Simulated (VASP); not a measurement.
## NaGeO3 under changes of volume

One of the cells (10.885 Å³/atom); the others are scaled copies at fixed shape and fractional positions:

```xyz
5
Lattice="3.7897 0.0000 0.0000 0.0000 3.7897 0.0000 0.0000 0.0000 3.7897" Properties=species:S:1:pos:R:3 pbc="T T T"
Ge    1.8948    1.8948    1.8948
Na    0.0000    0.0000    0.0000
O     0.0000    1.8948    1.8948
O     1.8948    0.0000    1.8948
O     1.8948    1.8948    0.0000
```

The cell comes from a database or a generator and needn't be the stable form of this composition.

| Property | Result |
| --- | --- |
| Program | VASP 6.6.1 |
| Functional | r2SCAN |
| Potentials or basis | VASP PAW PBE potentials, release 64 (Ge_d, Na_pv, O) |
| Cutoff | 520 eV |
| k mesh | 7 × 7 × 7 |
| Occupations | fermi-dirac, width 0.05 eV |
| Spin | no spin polarisation |

```csv
volume (Å³/atom),energy over the lowest point (meV/atom),pressure (GPa)
10.032,3.55,4.4
10.245,0.00,0.4
10.458,1.53,-3.2
10.885,17.90,-9.3
11.099,?,?
11.312,48.90,-13.9
```

Task: What does the run at 11.099 Å³/atom give?

Result: Energy over the lowest point 31.77 meV/atom; pressure -11.8 GPa.

Worked out: A Birch-Murnaghan fit of order 3 (a polynomial in V^(-2/3)) to the other rows has its minimum at 10.28 Å³/atom with B0 = V·E''(V) = 182 GPa and B' = 4.5. It gives 31.81 meV/atom at 11.099 Å³/atom, against the run's 31.77, and -dE/dV = -11.7 GPa, against -11.8.

Energies are extrapolated to zero smearing.

Caveats: the PAW data sets were made with another functional, which shifts forces and pressure a little; an odd number of electrons without spin polarisation forces a metal; a magnetic or distorted state may lie lower.

Timing: 6 timed runs behind this (r2SCAN equation of state; inputs of 5 atoms) needed 46 to 65 s of wall time each (median 54 s), on one MPI rank of Intel Xeon 6975P-C (Granite Rapids). Launch command: `mpirun -np 1 vasp_std > vasp.out`. The hosts were shared with other jobs.
